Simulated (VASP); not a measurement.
# Ga16SbN15 (a cell with a defect) in VASP: a series of runs

The runs below take Ga16SbN15 (a cell with a defect) through single point, with PBE.

Program: VASP 6.6.1. These are calculated values, not measurements. Logs are shortened: lines on timing, memory, paths and dates and some standing lists are left out, and cuts for length are marked.

## (1) The cell of the first run

The cell holds a defect, 32 atoms: a = 7.878 Å, b = 7.878 Å, c = 7.878 Å, α = 109.47°, β = 109.47°, γ = 109.47°.

## (2) Single point, PBE

INCAR

```
ALGO = Normal ; EDIFF = 1E-6
ENCUT = 520 ; GGA = PE
ISIF = 2 ; ISMEAR = 0
LASPH = True ; LCHARG = True
LELF = True ; LREAL = Auto
LVHAR = True ; LWAVE = False
NBANDS = 166 ; NELM = 60
PREC = Accurate ; SIGMA = 0.01
```

KPOINTS

```
Automatic mesh
0
Gamma
  2 2 2
  0.5 0.5 0.5
```

POSCAR

```
Ga16SbN15
1.0
    4.5484769843      4.5484769843     -4.5484769843
   -4.5484769843     -4.5484769843     -4.5484769843
   -4.5484769843      4.5484769843      4.5484769843
Ga Sb N
16 1 15
Direct
    0.2500000000      0.0000000000      0.6982446509
    0.4902291607      0.7464031865      0.7464031865
    0.7561740258      0.5061740258      0.7597708393
    0.7438259742      0.0000000000      0.2535968135
   -0.0517553491      1.0000000000      0.0000000000
    0.2500000000      0.6982446509      0.0000000000
    0.5035968135      0.4938259742      0.0000000000
    0.7438259742      0.2535968135      0.0000000000
   -0.0035968135      0.2402291607      0.7464031865
    0.5035968135      0.0000000000      0.4938259742
    0.7561740258      0.7597708393      0.5061740258
   -0.0035968135      0.7464031865      0.2402291607
    0.2500000000      0.4938259742      0.2535968135
    0.5517553491      0.3017553491      0.3017553491
    0.0097708393      0.5061740258      0.5061740258
    0.2500000000      0.2535968135      0.4938259742
    0.2500000000      0.0000000000      0.0000000000
    0.5081790645      0.7411429055      0.0000000000
    0.7500000000      0.5000000000      0.0000000000
    0.7500000000      0.0000000000      0.5000000000
   -0.0088570945      0.0000000000      0.2581790645
    0.2500000000      0.7411429055      0.2581790645
    0.5088570945      0.5170361589      0.2588570945
    0.7670361589      0.2588570945      0.2588570945
   -0.0088570945      0.2581790645      0.0000000000
    0.5081790645      0.0000000000      0.7411429055
    0.7329638411      0.7418209355      0.7418209355
   -0.0081790645      0.7418209355      0.4829638411
    0.2500000000      0.5000000000      0.5000000000
    0.5088570945      0.2588570945      0.5170361589
   -0.0081790645      0.4829638411      0.7418209355
    0.2500000000      0.2581790645      0.7411429055
```

Potentials or basis: VASP PAW PBE potentials, release 64 (Ga_d, Sb, N).

Run with:

```console
> cat potpaw_PBE.64/Ga_d/POTCAR potpaw_PBE.64/Sb/POTCAR potpaw_PBE.64/N/POTCAR > POTCAR
> mpirun -np 1 vasp_std > vasp.out
```

OUTCAR:

```text
EDIFF = 1E-6
   ENCUT = 520
   GGA = PE
   ISIF = 2
   ISMEAR = 0
   LASPH = True
   LREAL = Auto
   NELM = 60
   PREC = Accurate

 ion  position               nearest neighbor table
   1  0.250  0.000  0.698-  28 1.95  26 1.95  32 1.95  17 2.38
   2  0.490  0.746  0.746-  29 1.93  27 1.94  18 1.97  26 1.97
   3  0.756  0.506  0.760-  19 1.93  30 1.94  27 1.97  31 1.97
   4  0.744  0.000  0.254-  20 1.93  21 1.94  18 1.97  24 1.97
   5  0.948  0.000  0.000-  27 1.95  25 1.95  21 1.95  17 2.38
   6  0.250  0.698  0.000-  31 1.95  22 1.95  18 1.95  17 2.38
[... 24 lines left out ...]
  31  0.992  0.483  0.742-   9 1.94   6 1.95   3 1.97  15 1.97
  32  0.250  0.258  0.741-  16 1.94   1 1.95   9 1.97   7 1.97

  LATTYP: Found a body centered cubic cell.
 ALAT       =     9.0969539686

  Lattice vectors:

 A1 = (   4.5484769843,   4.5484769843,  -4.5484769843)
 A2 = (  -4.5484769843,  -4.5484769843,  -4.5484769843)
 A3 = (  -4.5484769843,   4.5484769843,   4.5484769843)

Analysis of symmetry for initial positions (statically):
=====================================================================
 Subroutine PRICEL returns:
 Original cell was already a primitive cell.

 Routine SETGRP: Setting up the symmetry group for a
 body centered cubic supercell.

 Subroutine GETGRP returns: Found 24 space group operations
 (whereof  6 operations were pure point group operations)
 out of a pool of 48 trial point group operations.

The static configuration has the point symmetry C_3v.
 The point group associated with its full space group is T_d .

Analysis of symmetry for dynamics (positions and initial velocities):
=====================================================================
 Subroutine PRICEL returns:
 Original cell was already a primitive cell.

 Routine SETGRP: Setting up the symmetry group for a
 body centered cubic supercell.

 Subroutine GETGRP returns: Found 24 space group operations
 (whereof  6 operations were pure point group operations)
 out of a pool of 48 trial point group operations.

The dynamic configuration has the point symmetry C_3v.
 The point group associated with its full space group is T_d .

 Subroutine INISYM returns: Found 24 space group operations
 (whereof  6 operations are pure point group operations),
 and found     1 'primitive' translations

----------------------------------------------------------------------------------------

                                     Primitive cell

  volume of cell :     376.4073

  direct lattice vectors                    reciprocal lattice vectors
     4.548476984  4.548476984 -4.548476984     0.000000000  0.109926906 -0.109926906
    -4.548476984 -4.548476984 -4.548476984    -0.109926906  0.000000000 -0.109926906
    -4.548476984  4.548476984  4.548476984    -0.109926906  0.109926906  0.000000000

  length of vectors
     7.878193234  7.878193234  7.878193234     0.155460121  0.155460121  0.155460121

  position of ions in fractional coordinates (direct lattice)
     0.250000000  0.000000000  0.698244651
     0.490229161  0.746403186  0.746403186
     0.756174026  0.506174026  0.759770839
     0.743825974  0.000000000  0.253596814
     0.948244651  0.000000000  0.000000000
     0.250000000  0.698244651  0.000000000
[... 24 lines left out ...]
     0.991820936  0.482963841  0.741820936
     0.250000000  0.258179064  0.741142905

  ion indices of the primitive-cell ions
   primitive index   ion index
                 1           1
                 2           2
                 3           3
                 4           4
                 5           5
                 6           6
[... 24 lines left out ...]
                31          31
                32          32

----------------------------------------------------------------------------------------

 KPOINTS: Automatic mesh

Automatic generation of k-mesh.
 Grid dimensions read from file:
 generate k-points for:    2    2    2

 Generating k-lattice:

  Cartesian coordinates                     Fractional coordinates (reciprocal lattice)
     0.000000000  0.054963453 -0.054963453     0.500000000  0.000000000  0.000000000
    -0.054963453  0.000000000 -0.054963453     0.000000000  0.500000000  0.000000000
    -0.054963453  0.054963453  0.000000000     0.000000000  0.000000000  0.500000000

  Length of vectors
     0.077730060  0.077730060  0.077730060

  Shift w.r.t. Gamma in fractional coordinates (k-lattice)
     0.500000000  0.500000000  0.500000000

 Subroutine IBZKPT returns following result:
 ===========================================

 Found      2 irreducible k-points:

 Following reciprocal coordinates:
            Coordinates               Weight
  0.250000  0.250000  0.250000      2.000000
 -0.250000  0.250000  0.250000      6.000000
   k-points           NKPTS =      2   k-points in BZ     NKDIM =      2   number of bands    NBANDS=    166
   number of dos      NEDOS =    301   number of ions     NIONS =     32
   total plane-waves  NPLWV = 216000
   dimension x,y,z NGX =    60 NGY =   60 NGZ =   60
   dimension x,y,z NGXF=   120 NGYF=  120 NGZF=  120
   ions per type =              16   1  15
   NGX,Y,Z   is equivalent  to a cutoff of  12.66, 12.66, 12.66 a.u.
   NGXF,Y,Z  is equivalent  to a cutoff of  25.32, 25.32, 25.32 a.u.
 SYSTEM =  unknown system
   PREC   = accura    normal or accurate (medium, high low for compatibility)
   ISTART =      0    job   : 0-new  1-cont  2-samecut
   ICHARG =      2    charge: 1-file 2-atom 10-const
   ISPIN  =      1    spin polarized calculation?
   LNONCOLLINEAR =      F non collinear calculations
   LSORBIT =      F    spin-orbit coupling
   LASPH  =      T    aspherical Exc in radial PAW
   ENCUT  =  520.0 eV  38.22 Ry    6.18 a.u.  14.65 14.65 14.65*2*pi/ulx,y,z
   NELM   =     60;   NELMIN=  2; NELMDL= -5     # of ELM steps
   EDIFF  = 0.1E-05   stopping-criterion for ELM
   LREAL  =      T    real-space projection
   EDIFFG = 0.1E-04   stopping-criterion for IOM
   NSW    =      0    number of steps for IOM
   IBRION =     -1    ionic relax: 0-MD 1-quasi-New 2-CG
   NFREE  =      0    steps in history (QN), initial steepest desc. (CG)
   ISIF   =      2    stress and relaxation
   ISYM   =      2    0-nonsym 1-usesym 2-fastsym
   POTIM  = 0.5000    time-step for ionic-motion
   TEBEG  =    0.0;   TEEND  =   0.0 temperature during run
   PSTRESS=    0.0 pullay stress
   NELECT =     288.0000    total number of electrons
   NUPDOWN=      -1.0000    fix difference up-down
   EMIN   =  10.00;   EMAX   =-10.00  energy-range for DOS
   EFERMI =   0.00;   METHOD = LEGACY
   ISMEAR =     0;   SIGMA  =   0.01  broadening in eV -4-tet -1-fermi 0-gaus
   EFERMI_NEDOS =   21; number of points for ismear=-14 and -15
   IALGO  =     38    algorithm
   IMIX   =      4    mixing-type and parameters
     AMIX     =   0.40;   BMIX     =  1.00
     AMIX_MAG =   1.60;   BMIX_MAG =  1.00
  volume/ion in A,a.u.               =      11.76        79.38
  Fermi-wavevector in a.u.,A,eV,Ry     =   1.497337  2.829557 30.504523  2.242019
  Thomas-Fermi vector in A             =   2.609238
   LORBIT       =      0    0 simple, 1 ext, 2 COOP (PROOUT), +10 PAW based schemes
   GGA     = PE    functional components
   LHFCALC =     F    Hartree Fock is set to
   AEXX    =    0.0000 exact exchange contribution
   IVDW    =     0    specifies the selected vdW correction
   LEPSILON=     F    determine dielectric tensor
   LRPA    =     F    only Hartree local field effects (RPA)
 non-spin polarized calculation
 Gauss-broadening in eV      SIGMA  =   0.01
  energy-cutoff  :      520.00
  volume of cell :      376.41
 maximum number of plane-waves:     10168
 NGX is ok and might be reduce to    60
   NGX = 29   NGY = 29   NGZ = 29

 number of electron     288.0000062 magnetization

 Free energy of the ion-electron system (eV)
  ---------------------------------------------------
  ext. energy  EPLUGINS =         0.00000000
  ---------------------------------------------------
  free energy    TOTEN  =      -184.22370472 eV

  energy without entropy =     -184.22370472  energy(sigma->0) =     -184.22370472

 E-fermi :   6.4266     XC(G=0): -11.6996

 val. band max:        6.3114415680   @ k =   0.2500   0.2500   0.2500
 cond. band min:       8.4170929934   @ k =  -0.2500   0.2500   0.2500
 fundamental gap:      2.1056514254
 Fermi energy:         6.4265883165

 k-point     1 :       0.2500    0.2500    0.2500
  band No.  band energies     occupation
      1      -9.8752      2.00000
      2      -9.8752      2.00000
      3      -9.8752      2.00000
      4      -9.6615      2.00000
      5      -9.4465      2.00000
      6      -9.4465      2.00000
[... 148 lines left out ...]
    155      11.0105      0.00000
    156      11.0105      0.00000

 k-point     2 :      -0.2500    0.2500    0.2500
  band No.  band energies     occupation
      1     -10.1355      2.00000
      2      -9.7043      2.00000
      3      -9.6472      2.00000
      4      -9.5680      2.00000
      5      -9.5680      2.00000
      6      -9.4689      2.00000
[... 148 lines left out ...]
    155      11.1468      0.00000
    156      11.6921      0.00000
 [bands above 156 left out]

------------------------ aborting loop because EDIFF is reached ----------------------------------------

  FORCE on cell =-STRESS in cart. coord.  units (eV):
  Direction    XX          YY          ZZ          XY          YZ          ZX
  --------------------------------------------------------------------------------------
  -------------------------------------------------------------------------------------
  Total       28.0910290     28.0910290     28.0910290      0.0000000     -0.0000000      0.0000000
  in kB      119.5694510    119.5694510    119.5694510      0.0000000     -0.0000000      0.0000000
  external PRESSURE =     119.5694510 kB  Pullay stress =       0.0000000 kB

 VOLUME and BASIS-vectors are now :
 -----------------------------------------------------------------------------
  energy-cutoff  :      520.00
  volume of cell :      376.41
      direct lattice vectors                 reciprocal lattice vectors
     4.548476984  4.548476984 -4.548476984     0.000000000  0.109926906 -0.109926906
    -4.548476984 -4.548476984 -4.548476984    -0.109926906  0.000000000 -0.109926906
    -4.548476984  4.548476984  4.548476984    -0.109926906  0.109926906  0.000000000

 POSITION                                       TOTAL-FORCE (eV/Angst)
 -----------------------------------------------------------------------------------
     -2.03883      4.31307      2.03883        -0.005331      0.005331      0.005331
     -4.56020      2.22980     -2.22980         0.010299     -0.013500      0.013500
     -2.31868      4.59292     -2.28596        -0.013500      0.013500      0.010299
      2.22980      4.53675     -2.22980        -0.013500      0.010299      0.013500
      4.31307      4.31307     -4.31307         0.005331      0.005331     -0.005331
     -2.03883     -2.03883     -4.31307        -0.005331     -0.005331     -0.005331
[... 24 lines left out ...]
     -1.05963      5.68868     -3.33387        -0.007545      0.006312     -0.007545
     -3.40827      3.33387      1.05963         0.006312      0.007545      0.007545
 -----------------------------------------------------------------------------------
    total drift:                                0.000023     -0.000023      0.000043

  FREE ENERGIE OF THE ION-ELECTRON SYSTEM (eV)
  ---------------------------------------------------
  free  energy   TOTEN  =      -184.2237047151 eV

  energy  without entropy=     -184.2237047151  energy(sigma->0) =     -184.22370472
```

It took 12 min on 1 thread of AMD EPYC 7R13, shared host; peak memory 0.51 GiB.

What came out:

| Quantity | Value |
| --- | --- |
| Free energy | -184.2237 eV |
| Pressure | 12.0 GPa |
| Largest force | 0.022 eV/Å |
| Band gap on the k mesh | 2.11 eV |

Forces on the atoms (eV/Å):
```
Ga  -0.005  0.005  0.005
Ga   0.010 -0.013  0.013
Ga  -0.013  0.013  0.010
Ga  -0.013  0.010  0.013
Ga   0.005  0.005 -0.005
Ga  -0.005 -0.005 -0.005
Ga   0.013  0.013 -0.010
Ga  -0.013 -0.013 -0.010
Ga   0.013 -0.010  0.013
Ga   0.013  0.010 -0.013
Ga  -0.013 -0.010 -0.013
Ga   0.013 -0.013  0.010
Ga  -0.010  0.013  0.013
Ga   0.005 -0.005  0.005
Ga   0.010  0.013 -0.013
Ga  -0.010 -0.013 -0.013
Sb   0.000  0.000  0.000
N   -0.008 -0.008  0.006
N    0.000  0.000  0.000
N    0.000  0.000  0.000
N    0.008 -0.006 -0.008
N    0.006 -0.008 -0.008
N    0.008  0.006  0.008
N   -0.006 -0.008  0.008
N    0.008  0.008  0.006
N   -0.008 -0.006  0.008
N   -0.006  0.008 -0.008
N   -0.008  0.008 -0.006
N    0.000  0.000  0.000
N    0.008 -0.008 -0.006
N   -0.008  0.006 -0.008
N    0.006  0.008  0.008
```

Levels at points of the mesh, in eV from the valence-band top:
| k point | band 140 | band 141 | band 142 | band 143 | band 144 | band 145 | band 146 | band 147 | band 148 | band 149 |
| --- | --- | --- | --- | --- | --- | --- | --- | --- | --- | --- |
| (0.25, 0.25, 0.25) | -1.30 | -1.30 | 0.00 | 0.00 | 0.00 | 2.94 | 2.94 | 2.94 | 3.37 | 3.95 |

Caveat: spin-orbit coupling is left out, which moves the levels of the heavy elements.

## (3) Single point, PBE

INCAR is that of step 2.

KPOINTS is that of step 2.

POSCAR

```
Ga16SbN15
1.0
   -4.5484769755      4.5484769755      4.5484769755
    4.5484769755     -4.5484769755      4.5484769755
    4.5484769755      4.5484769755     -4.5484769755
Ga Sb N
16 1 15
Direct
    0.4482446433      0.0000000000      0.5000000000
    0.4964031863      0.2402291579      0.2464031863
    0.5097708421      0.5061740285      0.0061740285
    0.7500000000      0.6982446433      0.5000000000
    0.4964031863      0.7464031863      0.7402291579
    0.7500000000      0.0000000000      0.1982446433
    0.7500000000      0.2535968137     -0.0061740285
    0.0035968137      0.4938259715      0.5000000000
    0.7500000000      0.4938259715      0.7535968137
   -0.0097708421      0.7464031863      0.2464031863
    0.0035968137      0.0000000000     -0.0061740285
    0.2438259715      0.2535968137      0.5000000000
    0.0517553567      0.3017553567      0.8017553567
    0.2561740285      0.5061740285      0.2597708421
    0.2561740285      0.7597708421      0.0061740285
    0.2438259715      0.0000000000      0.7535968137
    0.7500000000      0.0000000000      0.5000000000
    0.7500000000      0.2581790596      0.2411429082
    0.7500000000      0.5000000000      0.0000000000
    0.0081790596      0.7411429082      0.5000000000
    0.7500000000      0.7411429082      0.7581790596
    0.0081790596      0.0000000000      0.2411429082
    0.0088570918      0.2588570918      0.0170361515
    0.2500000000      0.5000000000      0.5000000000
    0.0088570918      0.5170361515      0.7588570918
    0.2329638485      0.7418209404      0.2418209404
    0.2500000000      0.0000000000      0.0000000000
    0.4911429082      0.2581790596      0.5000000000
    0.2670361515      0.2588570918      0.7588570918
    0.4918209404      0.4829638485      0.2418209404
    0.4918209404      0.7418209404     -0.0170361515
    0.4911429082      0.0000000000      0.7581790596
```

Potentials or basis: VASP PAW PBE potentials, release 64 (Ga_d, Sb, N).

Run with:

```console
> cat potpaw_PBE.64/Ga_d/POTCAR potpaw_PBE.64/Sb/POTCAR potpaw_PBE.64/N/POTCAR > POTCAR
> mpirun -np 1 vasp_std > vasp.out
```

It used 1700 s of CPU time on 1 thread of AMD EPYC 7R13 Processor (Zen 3) (shared host).

It converged, with:

| Quantity | Value |
| --- | --- |
| Free energy | -184.2237 eV |
| Pressure | 12.0 GPa |
| Largest force | 0.022 eV/Å |
| Band gap on the k mesh | 2.11 eV |

Forces in eV/Å, atoms in the order of the input:
```
Ga  -0.005  0.005  0.005
Ga  -0.014 -0.010 -0.014
Ga  -0.010  0.014  0.014
Ga   0.005 -0.005  0.005
Ga  -0.014 -0.014 -0.010
Ga   0.005  0.005 -0.005
Ga   0.010 -0.014  0.014
Ga  -0.014  0.014  0.010
Ga   0.010  0.014 -0.014
Ga  -0.010 -0.014 -0.014
Ga  -0.014  0.010  0.014
Ga   0.014 -0.014  0.010
Ga  -0.005 -0.005 -0.005
Ga   0.014  0.014 -0.010
Ga   0.014 -0.010  0.014
Ga   0.014  0.010 -0.014
Sb   0.000  0.000  0.000
N   -0.006  0.008 -0.008
N    0.000  0.000  0.000
N    0.008 -0.008 -0.006
N   -0.006 -0.008  0.008
N    0.008 -0.006 -0.008
N   -0.008 -0.008  0.006
N    0.000  0.000  0.000
N   -0.008  0.006 -0.008
N    0.006  0.008  0.008
N    0.000  0.000  0.000
N   -0.008  0.008 -0.006
N    0.006 -0.008 -0.008
N    0.008  0.006  0.008
N    0.008  0.008  0.006
N   -0.008 -0.006  0.008
```

Levels at points of the mesh, in eV from the valence-band top:
```csv
k point,band 142,band 143,band 144,band 145,band 146,band 147
"(0.25, 0.25, 0.25)",0.00,0.00,0.00,2.94,2.94,2.94
```

Caveat: spin-orbit coupling is left out, which moves the levels of the heavy elements.
